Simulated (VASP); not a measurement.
## A VASP study of BaCoSO (LDA + U): structure first, properties next

What structure and properties does LDA + U give BaCoSO, and how near are they to the measured ones? The steps: full relaxation (LDA + U), second relaxation, single point with fields (LDA + U), bands along the symmetry lines (LDA + U), total and projected DOS (LDA + U), optical spectrum (LDA + U) and bands along the symmetry lines (LDA + U + SOC). The start is a computed cell from the Materials Project.

Program: VASP 6.6.1. Level of theory: LDA, DFT+U (Co d 5 eV), spin-polarised from a ferromagnetic start; plane waves and PAW (Ba_sv, Co, S, O), in the first sound run; inputs show where later runs differ. Results are calculated unless marked as measured.

**What experiment says.**

For BaCoSO, orthorhombic, BaZnSO type (self-flux grown single crystal), “Magnetic and Electronic Properties of Single-Crystalline BaCoSO” (2019, arxiv:1911.03076) gives, by X-ray diffraction on crystal face: lattice constant b (along b (layer stacking axis)) 12.75 ± 0.09 Å at 300 K [From b-axis reflections of one crystal face on a laboratory diffractometer; large …]; moment of Co (Co ordered moment) 3.017 ± 0.015 μB at 100 K [Refined from 100 K data, not the zero-temperature saturated moment; earlier powder work …].

This is a report of a sequence of runs, with most program output left out.

### 1. The starting structure

Before any relaxation, the start is as follows. The structure is orthorhombic, space group Cmcm (No. 63). Conventional cell: a = 4.035 Å, b = 12.914 Å, c = 6.180 Å, α = 90.00°, β = 90.00°, γ = 90.00°. Ba has 4 O at 2.93 Å and 5 S at 3.24 to 3.93 Å and 7 Co at 3.36 to 3.77 Å nearest. Co has 2 O at 1.97 Å and 2 S at 2.37 Å nearest. Nearest to S lie 2 Co at 2.37 Å and 5 Ba at 3.24 to 3.93 Å. O has 2 Co at 1.97 Å and 4 Ba at 2.93 Å nearest. Farther neighbours and most contacts between anions are not listed.

### 2. Full relaxation (LDA + U)

Properties are meant for the cell that this level of theory prefers, so cell and atoms are relaxed first (ISIF = 3) until forces and stress are small; EDIFFG sets the threshold. LDA, the lowest rung, knows the local density alone. A Hubbard U penalises fractional filling of the localised shell, which semilocal functionals favour.

INCAR

```
SYSTEM = BaCoSO
PREC = Accurate
ENCUT = 520
EDIFF = 1E-06
NELM = 100
ISMEAR = 0
SIGMA = 0.05
LREAL = .FALSE.
ALGO = Normal
GGA = CA
NBANDS = 46
ISPIN = 2
MAGMOM = 0 0 2 2 0 0 0 0
LDAU = .TRUE.
LDAUTYPE = 2
LDAUL = -1 2 -1 -1
LDAUU = 0 5 0 0
LDAUJ = 0 0 0 0
LDAUPRINT = 1
LASPH = .TRUE.
LMAXMIX = 4
LORBIT = 11
LWAVE = .FALSE.
LCHARG = .FALSE.
KPAR = 4
IBRION = 2
NSW = 60
ISIF = 3
EDIFFG = -0.01
```

POSCAR

```
BaCoSO
1.0
    4.0354200000      0.0000000000      0.0000000000
    0.0000000000      0.0000000000      6.1795440000
    2.0177100000     -6.4568970000      0.0000000000
Ba Co S O
2 2 2 2
Direct
    0.3863780000      0.2500000000      0.2272440000
    0.6136220000      0.7500000000      0.7727560000
    0.0943610000      0.2500000000      0.8112780000
    0.9056390000      0.7500000000      0.1887220000
    0.6904330000      0.2500000000      0.6191340000
    0.3095670000      0.7500000000      0.3808660000
    0.0000000000      0.5000000000      0.0000000000
    0.0000000000      0.0000000000      0.0000000000
```

KPOINTS

```
Automatic mesh
0
Gamma
5 3 5
0 0 0
```

Potentials, in the order of the species: Ba_sv, Co, S and O (LDA family, release 64).

Started as:

```bash
$ mpirun -np 4 vasp_std
```

Elapsed: 6.1 min, on 4 MPI ranks of Intel Xeon 6975P-C (Granite Rapids), shared host; peak memory 1.6 GiB.

The magnetic state follows from one typed start and may not be the lowest. The gap is read on the k-mesh alone, so it is an upper bound where the band edges lie off the mesh. The valence top and the conduction bottom belong to opposite spins. Harder data sets than Ba_sv exist (the GW ones), and pressures, volumes and forces can shift noticeably with them. After so large a change of volume the plane waves of the start cell no longer fit, so the final stress carries a basis-set error. The run keeps the 8 symmetry operations of its start, so it cannot find a distortion of lower symmetry.

The steps of the relaxation:

```csv
step,energy less that of the first step (eV),largest force (eV/Å),pressure (GPa),volume (Å³)
1,0.0000,0.4286,-6.32,161.02
2,-0.2162,0.4586,3.42,143.20
3,-0.2739,0.1409,-0.11,148.45
4,-0.2738,0.1552,0.03,148.20
5,-0.2761,0.0847,0.09,147.92
6,-0.2763,0.0916,0.12,147.80
7,-0.2773,0.0530,-0.09,148.02
8,-0.2775,0.0316,-0.22,148.17
9,-0.2781,0.0250,-0.05,147.83
10,-0.2782,0.0352,-0.02,147.72
11,-0.2781,0.0561,0.09,147.50
12,-0.2782,0.0390,0.03,147.67
13,-0.2782,0.0383,0.02,147.69
14,-0.2783,0.0198,0.03,147.61
15,-0.2784,0.0164,0.05,147.52
16,-0.2785,0.0092,-0.02,147.62
```

```
conventional cell, symmetrised  before   after  change
                         a (Å)   4.035   3.925  -2.7 %
                         b (Å)  12.914  12.528  -3.0 %
                         c (Å)   6.180   6.003  -2.9 %
              volume (Å³/atom)   20.13   18.45  -8.3 %
```

The atoms that moved most (Å, as changes of fractional coordinates times the final cell):

```csv
atom,dx,dy,dz,length
S6,0.000,-0.016,0.000,0.016
S5,0.000,0.016,0.000,0.016
Ba1,0.000,0.011,0.000,0.011
Ba2,0.000,-0.011,0.000,0.011
Co4,0.000,-0.006,0.000,0.006
Co3,0.000,0.006,0.000,0.006
```

Final coordinates:

```xyz
8
Lattice="3.9255 0.0000 0.0000 0.0000 0.0000 6.0034 1.9627 -6.2642 0.0000" Properties=species:S:1:pos:R:3 pbc="T T T"
Ba    1.9627   -1.4124    1.5008
Ba    3.9255   -4.8518    4.5025
Co    1.9627   -5.0756    1.5008
Co    3.9255   -1.1886    4.5025
S     3.9255   -3.8623    1.5008
S     1.9627   -2.4019    4.5025
O     0.0000    0.0000    3.0017
O     0.0000    0.0000    0.0000
```

A gap read on the k-mesh alone can miss the band edges.

Numbers from this step:

* electrons: 62
* bands: 46
* irreducible k-points: 18
* symmetry operations: 8
* free energy (TOTEN): -48.48 eV
* Fermi energy: 4.266 eV
* pressure: -0.01928 GPa
* moment of the cell, from the last line of the log: 6 μB
* metallic: no
* valence top at k: 0, 0, 0
* conduction bottom at k: -0.4, 0, 0.2
* least direct gap at k: -0.4, 0, 0.2
* SCF cycles over all ionic steps: 121
* gap on the k-mesh: 1.145 eV
* least direct gap on the k-mesh: 1.378 eV

Spin moment in the PAW sphere by atom:

```csv
atom,spin moment in the PAW sphere (μB)
Ba1,0.01
Ba2,0.01
Co3,2.62
Co4,2.62
S5,0.07
S6,0.07
O7,0.15
O8,0.15
```

It ends with a largest force of 0.009 eV/Å and a pressure of -0.02 GPa.

### 3. Second relaxation

The basis stayed that of the start cell while the cell moved. A rerun from the cell reached resets it; the error of the finite cutoff stays.

INCAR is that of step 2.

POSCAR

```
BaCoSO
1.0
    3.9254967528      0.0000000000      0.0000000000
    0.0000000000      0.0000000000      6.0033895873
    1.9627483764     -6.2641954150      0.0000000000
Ba Co S O
2 2 2 2
Direct
    0.3872647693      0.2500000000      0.2254704613
    0.6127352307      0.7500000000      0.7745295387
    0.0948693105      0.2500000000      0.8102613790
    0.9051306895      0.7500000000      0.1897386210
    0.6917179305      0.2500000000      0.6165641390
    0.3082820695      0.7500000000      0.3834358610
    0.0000000000      0.5000000000      0.0000000000
    0.0000000000      0.0000000000      0.0000000000
```

KPOINTS is that of step 2.

Started as:

```bash
$ mpirun -np 4 vasp_std
```

Elapsed: 50 s, on 4 MPI ranks; peak memory 1.4 GiB.

Little changed from the start: no atom moved by 0.005 Å and no cell edge by 0.1 %.

Numbers from this step:

```yaml
pressure: -0.03528 GPa
moment_of_the_cell_from_the_last_line_of_the_log: 6.000 μB
scf_cycles_over_all_ionic_steps: 18
least_direct_gap_on_the_k_mesh: 1.379 eV
```

It ends with a largest force of 0.009 eV/Å and a pressure of -0.04 GPa. The volume moved by under 0.01 %: the run met its threshold at the first step.

### 4. Single point with fields (LDA + U)

The relaxed cell gets a fresh self-consistent run, on a basis set for its own volume, to fix the density and to check the remaining stress.

Changes to INCAR since step 3:

```diff
@@ -23,7 +23,5 @@
 LWAVE = .FALSE.
-LCHARG = .FALSE.
-KPAR = 4
-IBRION = 2
-NSW = 60
-ISIF = 3
-EDIFFG = -0.01
+LCHARG = .TRUE.
+ISIF = 2
+LELF = .TRUE.
+LVHAR = .TRUE.
```

POSCAR is that of step 3.

KPOINTS is that of step 3.

Started as:

```bash
$ mpirun -np 4 vasp_std
```

Wall time 46 s (4 MPI ranks); peak memory 0.84 GiB; 3 min of CPU time.

With spin, VASP writes an ELF for each channel.

Numbers from this step:

```yaml
scf_cycles: 18
bands: 48
fermi_energy: 4.28 eV
pressure: -0.03069 GPa
```

Valence electrons inside each PAW sphere by angular momentum. Sphere charges, by row:

| atom | s (e) | p (e) | d (e) | tot (e) |
| --- | --- | --- | --- | --- |
| Ba1 | 2.008 | 5.608 | 0.33 | 7.945 |
| Ba2 | 2.008 | 5.608 | 0.33 | 7.945 |
| Co3 | 0.4 | 0.495 | 7.213 | 8.109 |
| Co4 | 0.4 | 0.495 | 7.213 | 8.109 |
| S5 | 1.315 | 2.453 | 0 | 3.768 |
| S6 | 1.315 | 2.453 | 0 | 3.768 |
| O7 | 1.539 | 3.433 | 0 | 4.973 |
| O8 | 1.539 | 3.433 | 0 | 4.973 |

Spin density in the bc plane of the conventional cell at fractional x = 0.000, with atoms of Ba and Co and S and O within 0.2 Å of it.

Ten even steps from '0' (0.0 e/Å³) to '9' (3.3 e/Å³), each cell a mean:
```
00000000000000000000000000000000000
00000000000000000000000000000001000
00000000000000000000000000000025410
00000000000000000000000000000039820
00000000000000000000000000000037720
00000000000000000000000000000012200
00000000000000000000000000000000000
00000000000000000000000000000000000
00000000000000000000000000000000000
00010000000000000000000000000000000
00353000000000000000000000000000000
00596000000000000000000000000000000
00585100000000000000000000000000000
00122000000000000000000000000000000
00000000000000000000000000000000000
00000000000000000000000000000000000
```
Columns run along b (12.5 Å), rows up along c (6.0 Å), edges of the conventional cell, whose origin can differ from the input's. Atoms in or near the plane, at fractional coordinates: Ba at (0.39, 0.25), Ba at (0.61, 0.75), Co at (0.09, 0.25), Co at (0.91, 0.75), S at (0.69, 0.25), S at (0.31, 0.75), O at (0.00, 0.50), O at (0.00, 0.00).

Valence density in the bc plane of the conventional cell at fractional x = 0.000, with atoms of Ba and Co and S and O within 0.2 Å of it. It is the smooth field of the valence electrons, not physical close to the nuclei.

Ten steps, logarithmic in the rise over the least value, from '0' (0.0 e/Å³) to '9' (8.2 e/Å³), each cell a mean:
```
97420000122321100001233210000012368
65310001244442100013555420000124446
32100002455554210135656541001368764
21000012453354210145545642012589974
21000012454454210135555542002479974
43200001355553200024565531001246654
76310001234432100012444320000112357
98420000012221100001122211000001369
97421000001233321000012232100001368
65443210001355542100123444320000246
35787421013565654200134555431000123
36999631013554565200235415531000001
35898631013565564200135545531000012
44565310002456653100124555421000134
76432100001244432000013343210000257
98521000001122210000012221100001369
```
Columns run along b (12.5 Å), rows up along c (6.0 Å), edges of the conventional cell, whose origin can differ from the input's. Atoms in or near the plane, at fractional coordinates: Ba at (0.39, 0.25), Ba at (0.61, 0.75), Co at (0.09, 0.25), Co at (0.91, 0.75), S at (0.69, 0.25), S at (0.31, 0.75), O at (0.00, 0.50), O at (0.00, 0.00).

ELF of up spins in the bc plane of the conventional cell at fractional x = 0.000, with atoms of Ba and Co and S and O within 0.2 Å of it. It is the smooth field of the valence electrons, not physical close to the nuclei.

Values, 9 rows by 16 columns, each cell a mean:
```
0.75 0.39 0.05 0.36 0.74 0.66 0.26 0.03 0.20 0.62 0.53 0.14 0.06 0.13 0.20 0.62
0.32 0.10 0.08 0.68 0.79 0.74 0.62 0.10 0.60 0.79 0.81 0.41 0.09 0.18 0.06 0.18
0.19 0.06 0.08 0.71 0.74 0.66 0.64 0.11 0.64 0.73 0.78 0.46 0.09 0.17 0.03 0.13
0.74 0.33 0.05 0.47 0.82 0.78 0.38 0.05 0.31 0.77 0.70 0.18 0.06 0.16 0.18 0.52
0.66 0.38 0.09 0.10 0.26 0.27 0.28 0.09 0.03 0.15 0.31 0.44 0.22 0.06 0.28 0.72
0.49 0.15 0.18 0.09 0.15 0.74 0.85 0.58 0.05 0.36 0.79 0.85 0.69 0.11 0.15 0.61
0.14 0.01 0.13 0.12 0.31 0.81 0.63 0.79 0.12 0.53 0.69 0.59 0.81 0.18 0.03 0.11
0.34 0.10 0.18 0.11 0.20 0.81 0.82 0.68 0.07 0.44 0.80 0.82 0.75 0.14 0.10 0.45
0.67 0.32 0.12 0.07 0.13 0.31 0.45 0.18 0.02 0.12 0.42 0.61 0.34 0.06 0.29 0.74
```
Columns run along b (12.5 Å), rows up along c (6.0 Å), edges of the conventional cell, whose origin can differ from the input's. Atoms in or near the plane, at fractional coordinates: Ba at (0.39, 0.25), Ba at (0.61, 0.75), Co at (0.09, 0.25), Co at (0.91, 0.75), S at (0.69, 0.25), S at (0.31, 0.75), O at (0.00, 0.50), O at (0.00, 0.00).

In this run the pressure is -0.03 GPa, small enough to go on.

### 5. Bands along the symmetry lines (LDA + U)

The mesh alone shows little of the dispersion and can miss band extrema, so KPOINTS_OPT adds a path through the symmetry points after the self-consistent cycle.

Changes to INCAR since step 4:

```diff
@@ -10,5 +10,5 @@
 GGA = CA
-NBANDS = 46
+NBANDS = 59
 ISPIN = 2
-MAGMOM = 0 0 2 2 0 0 0 0
+MAGMOM = 0.007 0.007 2.621 2.621 0.074 0.074 0.15 0.15
 LDAU = .TRUE.
@@ -23,5 +23,3 @@
 LWAVE = .FALSE.
-LCHARG = .TRUE.
-ISIF = 2
-LELF = .TRUE.
-LVHAR = .TRUE.
+LCHARG = .FALSE.
+KPAR = 4
```

POSCAR is that of step 4.

KPOINTS is that of step 4.

KPOINTS_OPT

```
Line mode
12
Line-mode
Reciprocal
  0.00000000   0.00000000   0.00000000 GAMMA
  0.54908725   0.00000000   0.27454362 X

  0.54908725   0.00000000   0.27454362 X
  0.50000000   0.00000000   0.00000000 S

  0.50000000   0.00000000   0.00000000 S
  0.50000000   0.50000000   0.00000000 R

  0.50000000   0.50000000   0.00000000 R
  0.54908725   0.50000000   0.27454362 A

  0.54908725   0.50000000   0.27454362 A
  0.00000000   0.50000000   0.00000000 Z

  0.00000000   0.50000000   0.00000000 Z
  0.00000000   0.00000000   0.00000000 GAMMA

  0.00000000   0.00000000   0.00000000 GAMMA
  0.00000000   0.00000000  -0.50000000 Y

  0.00000000   0.00000000  -0.50000000 Y
  0.45091275   0.00000000  -0.27454362 X1

  0.45091275   0.00000000  -0.27454362 X1
  0.45091275   0.50000000  -0.27454362 A1

  0.45091275   0.50000000  -0.27454362 A1
  0.00000000   0.50000000  -0.50000000 T

  0.00000000   0.50000000  -0.50000000 T
  0.00000000   0.00000000  -0.50000000 Y

  0.00000000   0.50000000   0.00000000 Z
  0.00000000   0.50000000  -0.50000000 T
```

Started as:

```bash
$ mpirun -np 4 vasp_std
```

Wall time 4.8 min (4 MPI ranks); peak memory 2.2 GiB.

The cell is typed on its shortest vectors, so the axes of tensors and the coordinates of k-points follow the printed cell and not the standard setting.

This step gave:

```yaml
bands: 59
fermi_energy: 4.296 eV
pressure: -0.01173 GPa
least_gap_on_mesh_and_path: 1.105 eV
least_direct_gap_on_mesh_and_path: 1.321 eV
conduction_bottom_at_k: 0.5, 0, 0
least_direct_gap_at_k: 0.3689, 0, -0.3155
```

Spin up. The electronic bands at the labelled points (eV, zero at the valence-band top; v1 is the highest filled band, c1 the lowest empty one):

```
          point     v4     v3     v2     v1    c1    c2    c3    c4
              Γ  -1.48  -0.37  -0.18   0.00  2.89  3.23  3.49  4.06
0.55 of the way  -1.31  -1.26  -1.18  -0.49  4.30  4.40  4.53  4.77
              X  -1.08  -0.87  -0.86  -0.79  3.10  4.18  4.50  4.62
0.45 of the way  -1.25  -0.96  -0.85  -0.80  3.16  4.36  4.50  4.55
              S  -1.27  -1.06  -0.83  -0.78  3.22  4.32  4.48  4.94
0.45 of the way  -1.27  -1.24  -1.10  -0.95  3.44  4.07  4.64  5.05
              R  -1.47  -1.47  -1.27  -1.27  4.45  4.45  4.70  4.70
0.55 of the way  -1.46  -1.46  -1.32  -1.32  4.36  4.36  4.67  4.67
              A  -1.44  -1.44  -1.38  -1.38  4.28  4.28  4.73  4.73
0.45 of the way  -1.27  -1.27  -0.94  -0.94  4.37  4.37  4.58  4.58
              Z  -0.64  -0.64  -0.58  -0.58  3.56  3.56  3.68  3.68
0.45 of the way  -0.99  -0.51  -0.45  -0.31  3.36  3.45  3.50  3.58
              Γ  -1.48  -0.37  -0.18   0.00  2.89  3.23  3.49  4.06
0.45 of the way  -1.23  -0.68  -0.36  -0.11  2.45  3.58  3.69  4.16
              Y  -0.85  -0.71  -0.69  -0.44  1.94  3.79  4.31  4.67
0.45 of the way  -0.84  -0.69  -0.66  -0.51  3.11  3.77  4.38  4.43
             X1  -1.08  -0.87  -0.86  -0.79  3.10  4.18  4.50  4.62
0.45 of the way  -1.23  -1.18  -1.07  -0.90  3.31  4.26  4.51  4.51
             A1  -1.44  -1.44  -1.38  -1.38  4.28  4.28  4.73  4.73
0.45 of the way  -1.46  -1.46  -1.00  -1.00  3.96  3.96  4.51  4.51
              T  -0.76  -0.76  -0.62  -0.62  2.67  2.67  4.31  4.31
0.45 of the way  -0.81  -0.78  -0.65  -0.58  2.27  3.19  4.25  4.31
              Y  -0.85  -0.71  -0.69  -0.44  1.94  3.79  4.31  4.67
      jump to Z  -0.64  -0.64  -0.58  -0.58  3.56  3.56  3.68  3.68
0.45 of the way  -0.65  -0.65  -0.62  -0.62  3.06  3.06  3.97  3.97
              T  -0.76  -0.76  -0.62  -0.62  2.67  2.67  4.31  4.31
```

Of the projections kept (Ba, Co, S, O), the largest for each band there; the rest of the weight can lie on other orbitals:

```
point      v4      v3      v2       v1       c1       c2       c3       c4
    Γ  S 0.57  S 0.38  S 0.46   S 0.42  Ba 0.38  Ba 0.78  Ba 0.46  Ba 0.81
    X  O 0.46  S 0.51  O 0.46   O 0.47  Ba 0.58  Ba 0.52  Ba 0.66  Ba 0.44
    S  S 0.70  O 0.53  O 0.48  Co 0.34  Ba 0.58  Ba 0.72  Ba 0.42  Ba 0.41
    R  O 0.42  O 0.42  S 0.60   S 0.60  Ba 0.60  Ba 0.60  Ba 0.72  Ba 0.72
    A  O 0.44  O 0.44  S 0.65   S 0.65  Ba 0.67  Ba 0.67  Ba 0.56  Ba 0.56
    Z  S 0.37  S 0.37  S 0.41   S 0.41  Ba 0.53  Ba 0.53  Ba 0.85  Ba 0.85
```

Spin down. Electronic bands along the path, in eV, zero at the valence-band top; v1 is the highest filled band, c1 the lowest empty one:

```
          point     v4     v3     v2     v1    c1    c2    c3    c4
              Γ  -1.59  -1.20  -0.92  -0.88  1.89  1.96  2.16  2.77
0.55 of the way  -1.89  -1.10  -0.65  -0.52  1.34  1.81  1.84  2.35
              X  -1.54  -1.39  -1.02  -0.30  1.14  1.18  1.38  2.11
0.45 of the way  -1.63  -1.33  -0.97  -0.31  1.12  1.24  1.46  2.10
              S  -1.69  -1.28  -0.97  -0.29  1.10  1.28  1.52  2.09
0.45 of the way  -1.68  -1.32  -0.90  -0.50  1.23  1.39  1.64  1.99
              R  -1.47  -1.47  -0.86  -0.86  1.62  1.62  1.80  1.80
0.55 of the way  -1.52  -1.52  -0.85  -0.85  1.55  1.55  1.82  1.82
              A  -1.57  -1.57  -0.85  -0.85  1.49  1.49  1.83  1.83
0.45 of the way  -1.41  -1.41  -1.07  -1.07  1.93  1.93  2.09  2.09
              Z  -1.66  -1.66  -1.24  -1.24  2.14  2.14  2.60  2.60
0.45 of the way  -1.73  -1.32  -1.20  -1.19  2.04  2.16  2.22  2.66
              Γ  -1.59  -1.20  -0.92  -0.88  1.89  1.96  2.16  2.77
0.45 of the way  -1.61  -0.98  -0.92  -0.88  1.67  2.10  2.12  2.41
              Y  -1.79  -0.92  -0.87  -0.64  1.19  2.02  2.43  2.70
0.45 of the way  -1.42  -1.33  -0.92  -0.40  1.24  1.57  1.68  2.47
             X1  -1.54  -1.39  -1.02  -0.30  1.14  1.18  1.38  2.11
0.45 of the way  -1.59  -1.43  -0.94  -0.48  1.15  1.39  1.47  2.03
             A1  -1.57  -1.57  -0.85  -0.85  1.49  1.49  1.83  1.83
0.45 of the way  -1.31  -1.31  -1.02  -1.02  1.52  1.52  2.13  2.13
              T  -1.71  -1.71  -0.90  -0.90  1.73  1.73  2.47  2.47
0.45 of the way  -1.53  -1.22  -1.22  -0.70  1.35  2.04  2.45  2.62
              Y  -1.79  -0.92  -0.87  -0.64  1.19  2.02  2.43  2.70
      jump to Z  -1.66  -1.66  -1.24  -1.24  2.14  2.14  2.60  2.60
0.45 of the way  -1.68  -1.68  -1.10  -1.10  2.00  2.00  2.53  2.53
              T  -1.71  -1.71  -0.90  -0.90  1.73  1.73  2.47  2.47
```

Of the projections kept (Ba, Co, S, O), the largest for each band there; the rest of the weight can lie on other orbitals:

| point | v4 | v3 | v2 | v1 | c1 | c2 | c3 | c4 |
| --- | --- | --- | --- | --- | --- | --- | --- | --- |
| Γ | Co 0.69 | Co 0.68 | Co 0.56 | S 0.80 | Co 0.88 | Co 0.87 | Co 0.95 | Co 0.77 |
| X | S 0.49 | Co 0.67 | S 0.47 | Co 0.50 | Co 0.92 | Co 0.87 | Co 0.93 | Co 0.86 |
| S | S 0.36 | Co 0.56 | S 0.49 | Co 0.49 | Co 0.93 | Co 0.86 | Co 0.95 | Co 0.84 |
| R | Co 0.40 | Co 0.40 | Co 0.56 | Co 0.56 | Co 0.88 | Co 0.88 | Co 0.91 | Co 0.91 |
| A | Co 0.34 | Co 0.34 | Co 0.55 | Co 0.55 | Co 0.86 | Co 0.86 | Co 0.93 | Co 0.93 |
| Z | Co 0.60 | Co 0.60 | Co 0.61 | Co 0.61 | Co 0.86 | Co 0.86 | Co 0.75 | Co 0.75 |

The path lowers the gap by 0.04 eV against the mesh alone, so a band edge lies off the mesh.

(Continued in part 2 of 2.)

[Lines on the potential files, build, host, timing and source positions are cut from VASP's logs without a mark.]

[Logs are printed without paths, hosts, clocks, repeated set-up lines and the standing remarks that a program may print on its own settings, such as how far it seeks lower states.]

[Hosts, paths, dates, database ids (printed as entryN), source tags and the programs' standing remarks are cut or masked in the printed files.]

[A measured line is paired with the nearest computed mode of its activity, which favours agreement.]

[In band tables of VASP the shares of atoms and orbitals are scaled to a sum of 1 inside the atoms' spheres.]
